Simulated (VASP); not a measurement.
# BaNiF4 in VASP: relaxation of the atoms with PBEsol+U

Aim: the relaxation of the atoms of BaNiF4 with PBEsol+U.

Everything below comes from runs of VASP 6.6.1. Logs are shortened: lines on timing, memory, paths and dates and some standing lists are left out, and cuts for length are marked.

## (1) The cell of the first run

The cell holds a repeated cell, 48 atoms: a = 8.290 Å, b = 11.557 Å, c = 7.525 Å, α = 90.00°, β = 105.99°, γ = 90.00°.

## (2) Relaxation of the atoms, PBEsol+U, collinear spin, antiferromagnetic start

Input file INCAR:

```
SYSTEM = BaNiF4
PREC     = Accurate       ! precision mode
ENCUT    = 520            ! plane-wave cutoff, eV
EDIFF    = 1E-6           ! SCF threshold, eV
ISMEAR   = -1             ! smearing method
SIGMA    = 0.01           ! smearing width, eV
LREAL    = Auto         
LASPH    = .TRUE.         ! aspherical terms in the spheres
NELM     = 150            ! most SCF steps
ALGO     = Normal         ! electronic algorithm
ISIF     = 2              ! what is computed and relaxed
LWAVE    = .FALSE.        ! write WAVECAR
LCHARG   = .FALSE.        ! write CHGCAR
ISPIN    = 2              ! spin polarisation
MAGMOM   = 0 0 0 0 0 0 0 0 2 -2 2 -2 2 -2 2 -2 0 0 0 0 0 0 0 0 0 0 0 0 0 0 0 0 0 0 0 0 0 0 0 0 0 0 0 0 0 0 0 0 ! initial moments
LORBIT   = 11             ! projections on sites
NUPDOWN  = 0.0            ! fixed moment
LMAXMIX  = 4              ! l up to which the mixer works
LDAU     = .TRUE.         ! DFT+U
LDAUTYPE = 2            
LDAUL    = -1 2 -1        ! shell
LDAUU    = 0 4 0          ! U, eV
LDAUJ    = 0 0 0        
LDAUPRINT= 1            
GGA      = PS             ! functional
IBRION   = 2              ! ionic algorithm
NSW      = 90             ! ionic steps
EDIFFG   = -0.02          ! ionic threshold
NCORE    = 4
```

Input file KPOINTS:

```
regular mesh
0
G
  1 1 1
  0 0 0
```

Input file POSCAR:

```
BaNiF4
1.0
    8.2903667600      0.0000000000      0.0000000000
    0.0000000000     -0.0000001300    -11.5571936400
   -2.0725916900      7.2338096500      0.0000000800
Ba Ni F
8 8 32
Direct
    0.1769030000      0.4792910000      0.7076110000
    0.3230970000      0.2292910000      0.2923890000
    0.1769030000      0.9792910000      0.7076110000
    0.3230970000      0.7292910000      0.2923890000
    0.6769030000      0.4792910000      0.7076110000
    0.8230970000      0.2292910000      0.2923890000
    0.6769030000      0.9792910000      0.7076110000
    0.8230970000      0.7292910000      0.2923890000
    0.0438730000      0.5005230000      0.1754910000
    0.4561270000      0.2505230000      0.8245090000
    0.0438730000      1.0005230000      0.1754910000
    0.4561270000      0.7505230000      0.8245090000
    0.5438730000      0.5005230000      0.1754910000
    0.9561270000      0.2505230000      0.8245090000
    0.5438730000      1.0005230000      0.1754910000
    0.9561270000      0.7505230000      0.8245090000
    0.0830010000      0.3625310000      0.3320050000
    0.2100810000      0.2545170000      0.8403230000
    0.0138160000      0.1591250000      0.0552650000
    0.4861840000      0.4091250000      0.9447350000
    0.0997450000      0.0988600000      0.3989820000
    0.4002550000      0.3488600000      0.6010180000
    0.4169990000      0.1125310000      0.6679950000
    0.2899190000      0.0045170000      0.1596770000
    0.0830010000      0.8625310000      0.3320050000
    0.2100810000      0.7545170000      0.8403230000
    0.0138160000      0.6591250000      0.0552650000
    0.4861840000      0.9091250000      0.9447350000
    0.0997450000      0.5988600000      0.3989820000
    0.4002550000      0.8488600000      0.6010180000
    0.4169990000      0.6125310000      0.6679950000
    0.2899190000      0.5045170000      0.1596770000
    0.5830010000      0.3625310000      0.3320050000
    0.7100810000      0.2545170000      0.8403230000
    0.5138160000      0.1591250000      0.0552650000
    0.9861840000      0.4091250000      0.9447350000
    0.5997450000      0.0988600000      0.3989820000
    0.9002550000      0.3488600000      0.6010180000
    0.9169990000      0.1125310000      0.6679950000
    0.7899190000      0.0045170000      0.1596770000
    0.5830010000      0.8625310000      0.3320050000
    0.7100810000      0.7545170000      0.8403230000
    0.5138160000      0.6591250000      0.0552650000
    0.9861840000      0.9091250000      0.9447350000
    0.5997450000      0.5988600000      0.3989820000
    0.9002550000      0.8488600000      0.6010180000
    0.9169990000      0.6125310000      0.6679950000
    0.7899190000      0.5045170000      0.1596770000
```

Potentials or basis: VASP PAW PBE potentials, release 64 (Ba_sv, Ni, F).

Command:

```bash
$ cat potpaw_PBE.64/Ba_sv/POTCAR potpaw_PBE.64/Ni/POTCAR potpaw_PBE.64/F/POTCAR > POTCAR
$ mpirun -np 4 vasp_gam > vasp.out
```

OUTCAR:

```text
SYSTEM = BaNiF4
   PREC = Accurate
   ENCUT = 520
   EDIFF = 1E-6
   ISMEAR = -1
   LREAL = Auto
   LASPH = .TRUE.
   NELM = 150
   ISIF = 2
   ISPIN = 2
   LORBIT = 11
   NUPDOWN = 0.0
   GGA = PS
   IBRION = 2
   NSW = 90
   EDIFFG = -0.02

 ion  position               nearest neighbor table
   1  0.177  0.479  0.708-  31 2.60  47 2.60  29 2.63  38 2.68  22 2.68  18 2.77  20 2.81  36 2.81
                            17 3.03  32 3.28  26 3.32  10 3.46  14 3.46  12 3.85  16 3.85   9 3.86
   2  0.323  0.229  0.292-  17 2.60  33 2.60  22 2.63  37 2.68  21 2.68  24 2.77  19 2.81  35 2.81
                            23 3.03  18 3.28  32 3.32  11 3.46  15 3.46   9 3.85  13 3.85  10 3.86
   3  0.177  0.979  0.708-  23 2.60  39 2.60  21 2.63  46 2.68  30 2.68  26 2.77  28 2.81  44 2.81
                            25 3.03  24 3.28  18 3.32  12 3.46  16 3.46  10 3.85  14 3.85  11 3.86
   4  0.323  0.729  0.292-  25 2.60  41 2.60  30 2.63  45 2.68  29 2.68  32 2.77  27 2.81  43 2.81
                            31 3.03  26 3.28  24 3.32   9 3.46  13 3.46  11 3.85  15 3.85  12 3.86
   5  0.677  0.479  0.708-  47 2.60  31 2.60  45 2.63  22 2.68  38 2.68  34 2.77  36 2.81  20 2.81
                            33 3.03  48 3.28  42 3.32  14 3.46  10 3.46  16 3.85  12 3.85  13 3.86
   6  0.823  0.229  0.292-  33 2.60  17 2.60  38 2.63  21 2.68  37 2.68  40 2.77  35 2.81  19 2.81
                            39 3.03  34 3.28  48 3.32  15 3.46  11 3.46  13 3.85   9 3.85  14 3.86
   7  0.677  0.979  0.708-  39 2.60  23 2.60  37 2.63  30 2.68  46 2.68  42 2.77  44 2.81  28 2.81
                            41 3.03  40 3.28  34 3.32  16 3.46  12 3.46  14 3.85  10 3.85  15 3.86
   8  0.823  0.729  0.292-  41 2.60  25 2.60  46 2.63  29 2.68  45 2.68  48 2.77  43 2.81  27 2.81
                            47 3.03  42 3.28  40 3.32  13 3.46   9 3.46  15 3.85  11 3.85  16 3.86
   9  0.044  0.501  0.175-  17 1.96  36 1.98  29 1.98  27 2.03  32 2.08  48 2.08   4 3.46   8 3.46
[... 33 lines left out ...]
  35  0.514  0.159  0.055-  10 1.98  15 2.03   6 2.81   2 2.81
  36  0.986  0.409  0.945-   9 1.98  14 2.03   5 2.81   1 2.81
  37  0.600  0.099  0.399-  15 1.98   7 2.63   2 2.68   6 2.68
  38  0.900  0.349  0.601-  14 1.98   6 2.63   1 2.68   5 2.68
  39  0.917  0.113  0.668-  14 1.96   7 2.60   3 2.60   6 3.03
  40  0.790  0.005  0.160-  15 2.08  11 2.08   6 2.77   7 3.28   8 3.32
  41  0.583  0.863  0.332-  15 1.96   8 2.60   4 2.60   7 3.03
  42  0.710  0.755  0.840-  16 2.08  12 2.08   7 2.77   8 3.28   5 3.32
  43  0.514  0.659  0.055-  12 1.98  13 2.03   8 2.81   4 2.81
  44  0.986  0.909  0.945-  11 1.98  16 2.03   7 2.81   3 2.81
  45  0.600  0.599  0.399-  13 1.98   5 2.63   4 2.68   8 2.68
  46  0.900  0.849  0.601-  16 1.98   8 2.63   3 2.68   7 2.68
  47  0.917  0.613  0.668-  16 1.96   5 2.60   1 2.60   8 3.03
  48  0.790  0.505  0.160-  13 2.08   9 2.08   8 2.77   5 3.28   6 3.32

  LATTYP: Found a simple monoclinic cell.
 ALAT       =     7.5248679966
 B/A-ratio  =     1.5358666285
 C/A-ratio  =     1.1017291950
 COS(beta)  =    -0.2754322987

  Lattice vectors:

 A1 = (  -2.0725916900,   7.2338096500,   0.0000000800)
 A2 = (   0.0000000000,   0.0000001300,  11.5571936400)
 A3 = (   8.2903667600,   0.0000000000,   0.0000000000)

Analysis of symmetry for initial positions (statically):
=====================================================================
 Subroutine PRICEL returns following result:

  LATTYP: Found a base centered orthorhombic cell.
 ALAT       =     4.1451833800
 B/A-ratio  =     3.4902241888
 C/A-ratio  =     1.3940509479
[... 12 lines left out ...]
 Subroutine GETGRP returns: Found  2 space group operations
 (whereof  1 operations were pure point group operations)
 out of a pool of  4 trial point group operations.

The static configuration has the point symmetry C_1 .
 The point group associated with its full space group is C_2 .

Analysis of symmetry for dynamics (positions and initial velocities):
=====================================================================
 Subroutine PRICEL returns following result:

  LATTYP: Found a base centered orthorhombic cell.
 ALAT       =     4.1451833800
 B/A-ratio  =     3.4902241888
 C/A-ratio  =     1.3940509479
[... 12 lines left out ...]
 Subroutine GETGRP returns: Found  2 space group operations
 (whereof  1 operations were pure point group operations)
 out of a pool of  4 trial point group operations.

[... 149 lines left out ...]
 LDA+U is selected, type is set to LDAUTYPE =  2
   angular momentum for each species LDAUL =    -1    2   -1
   U (eV)           for each species LDAUU =   0.0  4.0  0.0
   J (eV)           for each species LDAUJ =   0.0  0.0  0.0
   GGA     = PS    functional components
   LHFCALC =     F    Hartree Fock is set to
   AEXX    =    0.0000 exact exchange contribution
   IVDW    =     0    specifies the selected vdW correction
   LEPSILON=     F    determine dielectric tensor
   LRPA    =     F    only Hartree local field effects (RPA)
 conjugate gradient relaxation of ions
 spin polarized calculation
  energy-cutoff  :      520.00
  volume of cell :      693.10
 maximum number of plane-waves:      9333
 NGX is ok and might be reduce to    60
   NGX = 31   NGY = 43   NGZ = 27

--------------------------------------- Ionic step        1  -------------------------------------------

 number of electron     384.0000000 magnetization       0.0000000

 number of electron     384.0000071 magnetization      -0.0000000

 Free energy of the ion-electron system (eV)
  ---------------------------------------------------
  ext. energy  EPLUGINS =         0.00000000
  ---------------------------------------------------
  free energy    TOTEN  =      -254.73813252 eV

  energy without entropy =     -254.73813252  energy(sigma->0) =     -254.73813252

------------------------ aborting loop because EDIFF is reached ----------------------------------------

  FORCE on cell =-STRESS in cart. coord.  units (eV):
  Direction    XX          YY          ZZ          XY          YZ          ZX
  --------------------------------------------------------------------------------------
  -------------------------------------------------------------------------------------
  Total       -0.6054971     -4.1115541     -3.3670827     -0.0291850     -0.0000001     -0.0000000
  in kB       -1.3996821     -9.5043709     -7.7834324     -0.0674648     -0.0000002     -0.0000000
  external PRESSURE =      -6.2291618 kB  Pullay stress =       0.0000000 kB
[... 227 lines left out ...]
  FREE ENERGIE OF THE ION-ELECTRON SYSTEM (eV)
  ---------------------------------------------------
  free  energy   TOTEN  =      -254.8032418546 eV

  energy  without entropy=     -254.8032418546  energy(sigma->0) =     -254.80324185

[... ionic steps 4 to 10 ...]

--------------------------------------- Ionic step       11  -------------------------------------------

 number of electron     383.9999977 magnetization      -0.0000000

------------------------ aborting loop because EDIFF is reached ----------------------------------------
[... 423 lines left out ...]
--------------------------------------- Ionic step       13  -------------------------------------------

 number of electron     383.9999988 magnetization      -0.0000000

 Free energy of the ion-electron system (eV)
  ---------------------------------------------------
  ext. energy  EPLUGINS =         0.00000000
  ---------------------------------------------------
  free energy    TOTEN  =      -254.83255097 eV

  energy without entropy =     -254.83255097  energy(sigma->0) =     -254.83255097

 E-fermi :   0.4223     XC(G=0): -10.0356

 val. band max:        0.1353711026   @ k =   0.0000   0.0000   0.0000
 cond. band min:       3.7105580108   @ k =   0.0000   0.0000   0.0000
 fundamental gap:      3.5751869081
 Fermi energy:         0.4223126747

 spin component 1

 k-point     1 :       0.0000    0.0000    0.0000
  band No.  band energies     occupation
      1     -24.1223      1.00000
      2     -24.0513      1.00000
      3     -24.0494      1.00000
      4     -23.9954      1.00000
      5     -23.9241      1.00000
      6     -23.9147      1.00000
[... 196 lines left out ...]
    203       7.2706      0.00000
    204       7.4036      0.00000
 Fermi energy:         0.4223126747

 spin component 2

 k-point     1 :       0.0000    0.0000    0.0000
  band No.  band energies     occupation
      1     -24.1223      1.00000
      2     -24.0513      1.00000
      3     -24.0494      1.00000
      4     -23.9954      1.00000
      5     -23.9241      1.00000
      6     -23.9147      1.00000
[... 196 lines left out ...]
    203       7.2706      0.00000
    204       7.4036      0.00000
 [bands above 204 left out]

------------------------ aborting loop because EDIFF is reached ----------------------------------------

  FORCE on cell =-STRESS in cart. coord.  units (eV):
  Direction    XX          YY          ZZ          XY          YZ          ZX
  --------------------------------------------------------------------------------------
  -------------------------------------------------------------------------------------
  Total       -1.8526578     -2.5113089     -1.2186874     -0.0590858     -0.0000000     -0.0000000
  in kB       -4.2826499     -5.8052044     -2.8171482     -0.1365842     -0.0000001     -0.0000000
  external PRESSURE =      -4.3016675 kB  Pullay stress =       0.0000000 kB
[... 63 lines left out ...]
  FREE ENERGIE OF THE ION-ELECTRON SYSTEM (eV)
  ---------------------------------------------------
  free  energy   TOTEN  =      -254.8325509747 eV

  energy  without entropy=     -254.8325509747  energy(sigma->0) =     -254.83255097

 reached required accuracy - stopping structural energy minimisation

 total charge

# of ion       s       p       d       tot
------------------------------------------
    1        1.990   5.636   0.220   7.846
    2        1.990   5.636   0.220   7.846
    3        1.990   5.636   0.220   7.846
    4        1.990   5.636   0.220   7.846
    5        1.990   5.636   0.220   7.846
    6        1.990   5.636   0.220   7.846
[... 40 lines left out ...]
   47        1.733   4.360   0.000   6.092
   48        1.729   4.341   0.000   6.069
--------------------------------------------------
tot         73.803 187.731  67.327 328.861

 magnetization (x)

# of ion       s       p       d       tot
------------------------------------------
    1        0.000  -0.000   0.000   0.000
    2       -0.000   0.000  -0.000  -0.000
    3        0.000  -0.000   0.000   0.000
    4       -0.000   0.000  -0.000  -0.000
    5        0.000  -0.000   0.000   0.000
    6       -0.000   0.000  -0.000  -0.000
[... 40 lines left out ...]
   47       -0.002  -0.036   0.000  -0.037
   48        0.004   0.043   0.000   0.047
--------------------------------------------------
tot          0.000   0.000  -0.000  -0.000
```

It took 44 min on 4 MPI ranks of Intel Xeon Platinum 8259CL at 2.50GHz (Skylake/Cascade Lake), shared host; peak memory 0.35 GiB.

Results:

```
Free energy                                           : -254.8326 eV
Energy gained by relaxing                             : 2.0 meV/atom
Ionic steps                                           : 13
Pressure after relaxing                               : -0.4 GPa
Largest force after relaxing                          : 0.014 eV/Å
Net moment                                            : 0.00 μB per cell
Site moments                                          : Ba +0.00, -0.00 (each value once); Ni +1.79, -1.79 (each value once); F +0.04, -0.05, -0.00, +0.00, -0.04, +0.05 (each value once) μB
Valence electrons inside the program's atomic spheres : Ba 7.85; Ni 8.92; F 6.09, 6.07 (each value once)
```

Forces on the atoms (eV/Å):
```
Ba  -0.001  0.008  0.007
Ba   0.001 -0.008  0.007
Ba  -0.001  0.008  0.007
Ba   0.001 -0.008  0.007
Ba  -0.001  0.008  0.007
Ba   0.001 -0.008  0.007
Ba  -0.001  0.008  0.007
Ba   0.001 -0.008  0.007
Ni   0.000  0.008  0.002
Ni   0.000 -0.008  0.002
Ni   0.000  0.008  0.002
Ni   0.000 -0.008  0.002
Ni   0.000  0.008  0.002
Ni   0.000 -0.008  0.002
Ni   0.000  0.008  0.002
Ni   0.000 -0.008  0.002
F    0.002  0.011 -0.008
F    0.000 -0.007  0.003
F    0.000 -0.009 -0.002
F    0.000  0.009 -0.002
F   -0.002  0.005 -0.002
F    0.002 -0.005 -0.002
F   -0.002 -0.011 -0.008
F    0.000  0.007  0.003
F    0.002  0.011 -0.008
F    0.000 -0.007  0.003
F    0.000 -0.009 -0.002
F    0.000  0.009 -0.002
F   -0.002  0.005 -0.002
F    0.002 -0.005 -0.002
F   -0.002 -0.011 -0.008
F    0.000  0.007  0.003
F    0.002  0.011 -0.008
F    0.000 -0.007  0.003
F    0.000 -0.009 -0.002
F    0.000  0.009 -0.002
F   -0.002  0.005 -0.002
F    0.002 -0.005 -0.002
F   -0.002 -0.011 -0.008
F    0.000  0.007  0.003
F    0.002  0.011 -0.008
F    0.000 -0.007  0.003
F    0.000 -0.009 -0.002
F    0.000  0.009 -0.002
F   -0.002  0.005 -0.002
F    0.002 -0.005 -0.002
F   -0.002 -0.011 -0.008
F    0.000  0.007  0.003
```

The path:
```tsv
step	energy change (eV)	largest force (eV/Å)	pressure (GPa)
1	0.0000	0.3192	-0.62
2	-0.0522	0.1331	-0.44
3	-0.0651	0.1937	-0.29
4	-0.0804	0.0518	-0.32
5	-0.0813	0.0441	-0.32
6	-0.0844	0.0390	-0.32
7	-0.0880	0.0678	-0.30
8	-0.0900	0.0508	-0.31
9	-0.0915	0.0340	-0.34
10	-0.0900	0.0934	-0.39
11	-0.0917	0.0341	-0.36
12	-0.0927	0.0270	-0.38
13	-0.0944	0.0139	-0.43
```

Final structure:
```xyz
48
Lattice="8.2904 0.0000 0.0000 0.0000 0.0000 -11.5572 -2.0726 7.2338 0.0000" Properties=species:S:1:pos:R:3 pbc="T T T"
Ba    0.0009    5.1444   -5.5525
Ba    2.0717    2.0894   -2.6632
Ba    0.0009    5.1444  -11.3311
Ba    2.0717    2.0894   -8.4418
Ba    4.1461    5.1444   -5.5525
Ba    6.2169    2.0894   -2.6632
Ba    4.1461    5.1444  -11.3311
Ba    6.2169    2.0894   -8.4418
Ni   -0.0001    1.2634   -5.7842
Ni    2.0727    5.9704   -2.8949
Ni   -0.0001    1.2634   -0.0056
Ni    2.0727    5.9704   -8.6735
Ni    4.1451    1.2634   -5.7842
Ni    6.2179    5.9704   -2.8949
Ni    4.1451    1.2634   -0.0056
Ni    6.2179    5.9704   -8.6735
F    -0.0012    2.4077   -4.2248
F    -0.0011    6.1015   -2.9339
F    -0.0001    0.3685   -1.8062
F     2.0727    6.8653   -4.6955
F     0.0051    2.8603   -1.1352
F     2.0675    4.3735   -4.0245
F     2.0738    4.8261   -1.3355
F     2.0737    1.1323   -0.0446
F    -0.0012    2.4077  -10.0034
F    -0.0011    6.1015   -8.7125
F    -0.0001    0.3685   -7.5848
F     2.0727    6.8653  -10.4741
F     0.0051    2.8603   -6.9138
F     2.0675    4.3735   -9.8031
F     2.0738    4.8261   -7.1141
F     2.0737    1.1323   -5.8232
F     4.1439    2.4077   -4.2248
F     4.1441    6.1015   -2.9339
F     4.1450    0.3685   -1.8062
F     6.2179    6.8653   -4.6955
F     4.1503    2.8603   -1.1352
F     6.2126    4.3735   -4.0245
F     6.2190    4.8261   -1.3355
F     6.2189    1.1323   -0.0446
F     4.1439    2.4077  -10.0034
F     4.1441    6.1015   -8.7125
F     4.1450    0.3685   -7.5848
F     6.2179    6.8653  -10.4741
F     4.1503    2.8603   -6.9138
F     6.2126    4.3735   -9.8031
F     6.2190    4.8261   -7.1141
F     6.2189    1.1323   -5.8232
```

Eigenvalues of the final occupation matrices:
```
     site  spin  trace               eigenvalues
 site 9 d     1   5.00  0.98 0.98 0.98 1.02 1.04
 site 9 d     2   3.22  0.12 0.17 0.98 0.98 0.98
site 10 d     1   3.22  0.12 0.17 0.98 0.98 0.98
site 10 d     2   5.00  0.98 0.98 0.98 1.02 1.04
site 11 d     1   5.00  0.98 0.98 0.98 1.02 1.04
site 11 d     2   3.22  0.12 0.17 0.98 0.98 0.98
site 12 d     1   3.22  0.12 0.17 0.98 0.98 0.98
site 12 d     2   5.00  0.98 0.98 0.98 1.02 1.04
site 13 d     1   5.00  0.98 0.98 0.98 1.02 1.04
site 13 d     2   3.22  0.12 0.17 0.98 0.98 0.98
site 14 d     1   3.22  0.12 0.17 0.98 0.98 0.98
site 14 d     2   5.00  0.98 0.98 0.98 1.02 1.04
```

Caveat: the k points lie up to 0.87 Å⁻¹ apart, too coarse for converged energies, forces and pressures; the PAW data sets were made with another functional, which shifts forces and pressure a little; spin-orbit coupling is left out, which moves the levels of the heavy elements; the total moment is fixed, so each spin has its own Fermi level. The state reached can hang on the start; a lower one may exist.
